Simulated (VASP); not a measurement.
InSe (space group P6_3/mmc): the band gap from VASP (plane waves, PAW) at several levels of theory. Gaps are without spin-orbit coupling. Each level names its cell: its own relaxed one, PBE's, or the starting one. A gap is the smallest over the k-mesh and a band path; hybrids may have named points in place of the path, and GW has the mesh alone.  No relaxation here had a dispersion term, so the spacing of the weakly bound layers is unreliable: c is 16.98 Å in PBEsol's cell, 17.42 Å in r2SCAN's and 18.12 Å in PBE's. The gap depends on the cell, so the errors below mix the effects of cell and functional. mBJ is a potential without an energy functional, so only the levels count.

| level | band gap (eV) | error against measurement (eV) |
|---|---|---|
| PBEsol (own cell) | 0.42 | -0.75 |
| r2SCAN (own cell) | 0.94 | -0.23 |
| mBJ (TB09) (PBE cell) | 1.46 | +0.29 |

Measured: 1.17 eV (as given by Sangtae Kim et al., Scientific Data (2020), doi:10.1038/s41597-020-00723-8).

The cell of the PBEsol (own cell) run:

```yaml
crystal:
  lattice:
    - [4.00537, 0.00000, 0.00000]
    - [-2.00269, 3.46876, 0.00000]
    - [0.00000, 0.00000, 16.98305]
  atoms:
    - { symbol: In, position: [0.33333, 0.66667, 0.33170] }
    - { symbol: In, position: [0.66667, 0.33333, 0.66830] }
    - { symbol: In, position: [0.66667, 0.33333, 0.83170] }
    - { symbol: In, position: [0.33333, 0.66667, 0.16830] }
    - { symbol: Se, position: [0.33333, 0.66667, 0.59269] }
    - { symbol: Se, position: [0.66667, 0.33333, 0.40731] }
    - { symbol: Se, position: [0.66667, 0.33333, 0.09269] }
    - { symbol: Se, position: [0.33333, 0.66667, 0.90731] }
```

Only levels that ran to the end are used. Left out are those held back, those with too coarse a band path, GW runs whose mesh misses a band edge, hybrids' fits of cells that aren't cubic and levels without matching references; a question may draw on a part of the rest.

The structure comes from a computed database's InSe entry (P6_3/mmc).
